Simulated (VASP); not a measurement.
# LiMg3 (P1) in VASP: notebook, part 2 of 2

VASP 6.6.1. Earlier steps stand in the parts before.

**3. Single point, PBEsol**

Contents of INCAR:

```
SYSTEM = LiMg3
  PREC = Accurate
  ENCUT = 650
  EDIFF = 1E-6
  ISMEAR = -1
  SIGMA = 0.05
  LREAL = .FALSE.
  LASPH = .TRUE.
  NELM = 120
  ALGO = Normal
  ISIF = 2
  LWAVE = .FALSE.
  LCHARG = .FALSE.
  GGA = PS
  NBANDS = 19
  GGA_COMPAT = .FALSE.
```

Contents of KPOINTS:

```
regular mesh
0
G
  3 3 1
  0 0 0
```

Contents of POSCAR:

```
LiMg3
1.0
    3.1443300000      0.0000000000      0.0000000000
   -3.1443300000      5.4461400000      0.0000000000
    0.0000000000      0.0000000000     10.1156820000
Li Mg
2 6
Direct
    0.6679574705      0.1645758280      0.5006084612
    0.6828056302      0.6774289680      0.5006514637
    0.6561515153      0.1694319279     -0.0017807005
   -0.0139281592     -0.0011565990      0.7407394776
    0.0133002407     -0.0044809718      0.2530761643
    0.6720415079      0.6681901310      0.0009053270
    0.0043634539      0.5010187032      0.7443184750
    0.0020971515      0.4986531745      0.2601802825
```

Potentials or basis: VASP PAW PBE potentials, release 64 (Li_sv, Mg).

Command:

```
$ cat potpaw_PBE.64/Li_sv/POTCAR potpaw_PBE.64/Mg/POTCAR > POTCAR
$ mpirun -np 1 vasp_std > vasp.out
```

OUTCAR:

```text
SYSTEM = LiMg3
   PREC = Accurate
   ENCUT = 650
   EDIFF = 1E-6
   ISMEAR = -1
   LREAL = .FALSE.
   LASPH = .TRUE.
   NELM = 120
   ISIF = 2
   GGA = PS

 ion  position               nearest neighbor table
   1  0.668  0.165  0.501-   4 3.00   8 3.04   4 3.06   7 3.07   5 3.07   5 3.12
   2  0.683  0.677  0.501-   4 2.99   5 3.05   8 3.05   8 3.06   7 3.07   7 3.08
   3  0.656  0.169  0.998-   6 3.11   5 3.12   6 3.12   7 3.14   6 3.17   6 3.18   4 3.18   4 3.18
                             8 3.20   5 3.21
   4  0.986  0.999  0.741-   2 2.99   1 3.00   1 3.06   7 3.11   7 3.13   7 3.16   3 3.18   7 3.18
                             3 3.18   6 3.19
   5  0.013  0.996  0.253-   2 3.05   1 3.07   8 3.11   6 3.11   3 3.12   1 3.12   8 3.14   8 3.15
                             8 3.18   3 3.21
   6  0.672  0.668  0.001-   3 3.11   5 3.11   3 3.12   3 3.17   7 3.17   7 3.17   3 3.18   4 3.19
                             8 3.19   8 3.19
   7  0.004  0.501  0.744-   1 3.07   2 3.07   2 3.08   4 3.11   4 3.13   3 3.14   4 3.16   6 3.17
                             6 3.17   4 3.18
   8  0.002  0.499  0.260-   1 3.04   2 3.05   2 3.06   5 3.11   5 3.14   5 3.15   5 3.18   6 3.19
                             6 3.19   3 3.20

  LATTYP: Found a simple orthorhombic cell.
 ALAT       =     3.1443300000
 B/A-ratio  =     1.7320510252
 C/A-ratio  =     3.2171184322

  Lattice vectors:

 A1 = (   3.1443300000,   0.0000000000,   0.0000000000)
 A2 = (   0.0000000000,   5.4461400000,   0.0000000000)
 A3 = (   0.0000000000,   0.0000000000,  10.1156820000)

Analysis of symmetry for initial positions (statically):
=====================================================================
 Subroutine PRICEL returns:
 Original cell was already a primitive cell.

 Routine SETGRP: Setting up the symmetry group for a
 simple orthorhombic supercell.

 Subroutine GETGRP returns: Found  1 space group operations
 (whereof  1 operations were pure point group operations)
 out of a pool of  8 trial point group operations.

The static configuration has the point symmetry C_1 .

Analysis of symmetry for dynamics (positions and initial velocities):
=====================================================================
 Subroutine PRICEL returns:
 Original cell was already a primitive cell.

 Routine SETGRP: Setting up the symmetry group for a
 simple orthorhombic supercell.

 Subroutine GETGRP returns: Found  1 space group operations
 (whereof  1 operations were pure point group operations)
 out of a pool of  8 trial point group operations.

The dynamic configuration has the point symmetry C_1 .

 Subroutine INISYM returns: Found  1 space group operations
 (whereof  1 operations are pure point group operations),
 and found     1 'primitive' translations

----------------------------------------------------------------------------------------

                                     Primitive cell

  volume of cell :     173.2256

  direct lattice vectors                    reciprocal lattice vectors
     3.144330000  0.000000000  0.000000000     0.318032776  0.183616286  0.000000000
    -3.144330000  5.446140000  0.000000000     0.000000000  0.183616286  0.000000000
     0.000000000  0.000000000 10.115682000     0.000000000  0.000000000  0.098856409

  length of vectors
     3.144330000  6.288660593 10.115682000     0.367232607  0.183616286  0.098856409

  position of ions in fractional coordinates (direct lattice)
     0.667957470  0.164575828  0.500608461
[... 53 lines left out ...]
   number of dos      NEDOS =    301   number of ions     NIONS =      8
   total plane-waves  NPLWV = 127008
   dimension x,y,z NGX =    28 NGY =   54 NGZ =   84
   dimension x,y,z NGXF=    56 NGYF=  108 NGZF=  168
   ions per type =               2   6
   NGX,Y,Z   is equivalent  to a cutoff of  14.80, 14.28, 13.80 a.u.
   NGXF,Y,Z  is equivalent  to a cutoff of  29.61, 28.55, 27.61 a.u.
 SYSTEM =  LiMg3
   PREC   = accura    normal or accurate (medium, high low for compatibility)
   ISTART =      0    job   : 0-new  1-cont  2-samecut
   ICHARG =      2    charge: 1-file 2-atom 10-const
   ISPIN  =      1    spin polarized calculation?
   LNONCOLLINEAR =      F non collinear calculations
   LSORBIT =      F    spin-orbit coupling
   LASPH  =      T    aspherical Exc in radial PAW
   ENCUT  =  650.0 eV  47.77 Ry    6.91 a.u.   6.54 13.07 21.03*2*pi/ulx,y,z
   NELM   =    120;   NELMIN=  2; NELMDL= -5     # of ELM steps
   EDIFF  = 0.1E-05   stopping-criterion for ELM
   LREAL  =      F    real-space projection
   EDIFFG = 0.1E-04   stopping-criterion for IOM
   NSW    =      0    number of steps for IOM
   IBRION =     -1    ionic relax: 0-MD 1-quasi-New 2-CG
   NFREE  =      0    steps in history (QN), initial steepest desc. (CG)
   ISIF   =      2    stress and relaxation
   ISYM   =      2    0-nonsym 1-usesym 2-fastsym
   POTIM  = 0.5000    time-step for ionic-motion
   TEBEG  =    0.0;   TEEND  =   0.0 temperature during run
   PSTRESS=    0.0 pullay stress
   NELECT =      18.0000    total number of electrons
   NUPDOWN=      -1.0000    fix difference up-down
   EMIN   =  10.00;   EMAX   =-10.00  energy-range for DOS
   EFERMI =   0.00;   METHOD = LEGACY
   ISMEAR =    -1;   SIGMA  =   0.05  broadening in eV -4-tet -1-fermi 0-gaus
   EFERMI_NEDOS =   21; number of points for ismear=-14 and -15
   IALGO  =     38    algorithm
   IMIX   =      4    mixing-type and parameters
     AMIX     =   0.40;   BMIX     =  1.00
     AMIX_MAG =   1.60;   BMIX_MAG =  1.00
  volume/ion in A,a.u.               =      21.65       146.12
  Fermi-wavevector in a.u.,A,eV,Ry     =   0.769653  1.454433  8.059625  0.592366
  Thomas-Fermi vector in A             =   1.870688
   LORBIT       =      0    0 simple, 1 ext, 2 COOP (PROOUT), +10 PAW based schemes
   GGA     = PS    functional components
   LHFCALC =     F    Hartree Fock is set to
   AEXX    =    0.0000 exact exchange contribution
   IVDW    =     0    specifies the selected vdW correction
   LEPSILON=     F    determine dielectric tensor
   LRPA    =     F    only Hartree local field effects (RPA)
 non-spin polarized calculation
  energy-cutoff  :      650.00
  volume of cell :      173.23
 maximum number of plane-waves:      6541
 NGX is ok and might be reduce to    28
   NGX = 13   NGY = 27   NGZ = 43

 number of electron      17.9999996 magnetization

 Free energy of the ion-electron system (eV)
  ---------------------------------------------------
  ext. energy  EPLUGINS =         0.00000000
  ---------------------------------------------------
  free energy    TOTEN  =       -13.76132769 eV

  energy without entropy =      -13.70496540  energy(sigma->0) =      -13.73314654

 E-fermi :   2.5408     XC(G=0):  -8.2835

 val. band max:        2.2990433910   @ k =   0.0000   0.0000   0.0000
 cond. band min:       2.5458796144   @ k =   0.3333  -0.0000   0.0000
 fundamental gap:      0.2468362234
 Fermi energy:         2.5407664455

 k-point     1 :       0.0000    0.0000    0.0000
  band No.  band energies     occupation
      1     -43.6542      2.00000
      2     -43.6398      2.00000
      3      -4.3959      2.00000
      4      -3.2155      2.00000
      5      -2.0082      2.00000
      6       0.4046      2.00000
[... 87 lines left out ...]
      6       1.9248      1.99999
[... 11 lines left out ...]
     18       6.7956      0.00000
     19       7.2529      0.00000

------------------------ aborting loop because EDIFF is reached ----------------------------------------

  FORCE on cell =-STRESS in cart. coord.  units (eV):
  Direction    XX          YY          ZZ          XY          YZ          ZX
  --------------------------------------------------------------------------------------
  -------------------------------------------------------------------------------------
  Total       -0.6217209      4.8185962     -2.2171550      0.0242563      0.0063861     -0.0329777
  in kB       -5.7503461     44.5675771    -20.5066422      0.2243489      0.0590658     -0.3050133
  external PRESSURE =       6.1035296 kB  Pullay stress =       0.0000000 kB

 VOLUME and BASIS-vectors are now :
 -----------------------------------------------------------------------------
  energy-cutoff  :      650.00
  volume of cell :      173.23
      direct lattice vectors                 reciprocal lattice vectors
     3.144330000  0.000000000  0.000000000     0.318032776  0.183616286  0.000000000
    -3.144330000  5.446140000  0.000000000     0.000000000  0.183616286  0.000000000
     0.000000000  0.000000000 10.115682000     0.000000000  0.000000000  0.098856409

 POSITION                                       TOTAL-FORCE (eV/Angst)
 -----------------------------------------------------------------------------------
      1.58280      0.89630      5.06400        -0.001621      0.064490     -0.048395
      0.01691      3.68937      5.06443        -0.004854     -0.084446     -0.003869
      1.53041      0.92275     10.09767         0.076904     -0.027730      0.012530
     -0.04016      5.43984      7.49309         0.052838      0.037942      0.190558
     -3.08842      5.42174      2.56004        -0.083547      0.083590     -0.047949
      0.01211      3.63906      0.00916        -0.044064     -0.016321     -0.027582
     -1.56165      2.72862      7.52929        -0.037010     -0.014789      0.073121
     -1.56134      2.71573      2.63190         0.041354     -0.042736     -0.148414
 -----------------------------------------------------------------------------------
    total drift:                                0.000312      0.000128      0.000406

  FREE ENERGIE OF THE ION-ELECTRON SYSTEM (eV)
  ---------------------------------------------------
  free  energy   TOTEN  =       -13.7613276880 eV

  energy  without entropy=      -13.7049653972  energy(sigma->0) =      -13.73314654
```

It took 48 s on 1 thread of Intel Xeon Platinum 8375C at 2.90GHz (Ice Lake), shared host; peak memory 0.33 GiB.

What came out:

| Quantity | Value |
| --- | --- |
| Free energy | -13.7613 eV |
| Pressure | 0.6 GPa |
| Largest force | 0.201 eV/Å |
| Band gap on the k mesh | zero (bands 9 and 10 overlap by 0.69 eV) |

Forces on the atoms (eV/Å):
```
Li  -0.002  0.064 -0.048
Li  -0.005 -0.084 -0.004
Mg   0.077 -0.028  0.013
Mg   0.053  0.038  0.191
Mg  -0.084  0.084 -0.048
Mg  -0.044 -0.016 -0.028
Mg  -0.037 -0.015  0.073
Mg   0.041 -0.043 -0.148
```

Stress tensor (GPa, compression positive):
```
-0.58  0.02 -0.03
 0.02  4.46  0.01
-0.03  0.01 -2.05
```

Caveat: the k points lie up to 0.67 Å⁻¹ apart, too coarse for converged energies and pressures of a metal; the PAW data sets were made with another functional, which shifts forces and pressure a little.

**4. Single point, PBEsol**

This run uses another cell than the first one, of 21.64 Å³/atom.

Contents of INCAR:

```
ALGO     = Normal         # electronic algorithm
EDIFF    = 1E-6           # SCF threshold, eV
ENCUT    = 650            # plane-wave cutoff, eV
GGA      = PS             # functional
GGA_COMPAT= F            
ISIF     = 2              # what is computed and relaxed
ISMEAR   = -1             # smearing method
LASPH    = T              # aspherical terms in the spheres
LCHARG   = T              # write CHGCAR
LELF     = T              # ELF
LREAL    = F              # projectors in reciprocal space
LVHAR    = T            
LWAVE    = F              # write WAVECAR
NBANDS   = 19             # bands
NELM     = 120            # most SCF steps
PREC     = Accurate       # precision mode
SIGMA    = 0.05           # smearing width, eV
```

Contents of KPOINTS:

```
k-points
0
Gamma
  3 3 1
```

Contents of POSCAR:

```
LiMg3
1.0
    3.1436140000      0.0000000000      0.0000000000
   -3.1436140000      5.4448990000      0.0000000000
    0.0000000000      0.0000000000     10.1133770000
Li Mg
2 6
Direct
    0.6725878343      0.1653274009      0.5012946714
    0.6894421797      0.6810512004      0.5010031763
    0.6501332653      0.1705533932     -0.0027313330
   -0.0179664660     -0.0012646699      0.7392457534
    0.0190687393     -0.0067022364      0.2516249518
    0.6746436746      0.6693698083      0.0012742529
    0.0082308406      0.5017150915      0.7446373254
    0.0040577066      0.4986266963      0.2613240859
```

Command:

```
$ cat potpaw_PBE.64/Li_sv/POTCAR potpaw_PBE.64/Mg/POTCAR > POTCAR
$ mpirun -np 1 vasp_std > vasp.out
```

Wall time 42 s (1 thread of Intel Xeon Platinum 8375C at 2.90GHz (Ice Lake), shared host); peak memory 0.33 GiB.

The run converged. Its results:

```
Free energy            : -13.7464 eV
Pressure               : 0.7 GPa
Largest force          : 0.251 eV/Å
Band gap on the k mesh : zero (bands 9 and 10 overlap by 0.70 eV)
```

Forces on the atoms (eV/Å):
```
Li  -0.009  0.076 -0.084
Li  -0.004 -0.110 -0.013
Mg   0.117 -0.027  0.016
Mg   0.075  0.050  0.235
Mg  -0.117  0.134 -0.010
Mg  -0.064 -0.029 -0.051
Mg  -0.056 -0.017  0.067
Mg   0.057 -0.076 -0.160
```

Stress tensor (GPa, compression positive):
```
-0.62  0.03 -0.04
 0.03  4.56  0.01
-0.04  0.01 -1.98
```

Levels at points of the mesh, in eV from the Fermi level:
```
           k point  band 4  band 5  band 6  band 7  band 8  band 9  band 10  band 11  band 12  band 13
(0.00, 0.00, 0.00)   -5.76   -4.55   -2.14   -1.97   -1.55   -1.24    -0.69    -0.39    -0.24     0.67
```

Caveat: the k points lie up to 0.67 Å⁻¹ apart, too coarse for converged energies and pressures of a metal; the PAW data sets were made with another functional, which shifts forces and pressure a little.

**5. Summary**

```csv
cell,gap on the mesh (eV),pressure (GPa),largest force (eV/Å)
"a = 3.146, b = 6.292, c = 10.120 Å, angles 90.0, 90.0, 120.0°, 8 atoms, atomic positions A",none,0.5,0.15
"a = 3.144, b = 6.289, c = 10.116 Å, angles 90.0, 90.0, 120.0°, 8 atoms, atomic positions B",none,0.6,0.20
"a = 3.144, b = 6.287, c = 10.113 Å, angles 90.0, 90.0, 120.0°, 8 atoms, atomic positions C",none,0.7,0.25
```

Alike in all rows: task single point; level PBEsol; potentials or basis VASP PAW PBE potentials, release 64 (Li_sv, Mg); no spin polarisation; k mesh 3 × 3 × 1; cutoff (eV) 650; smearing fermi-dirac 0.05 eV.

Caveats: all runs use coarse meshes; the PAW data sets were made with another functional, which shifts forces and pressure a little.

Total energies depend on the potentials used, so only differences within one code and one set of settings carry meaning.
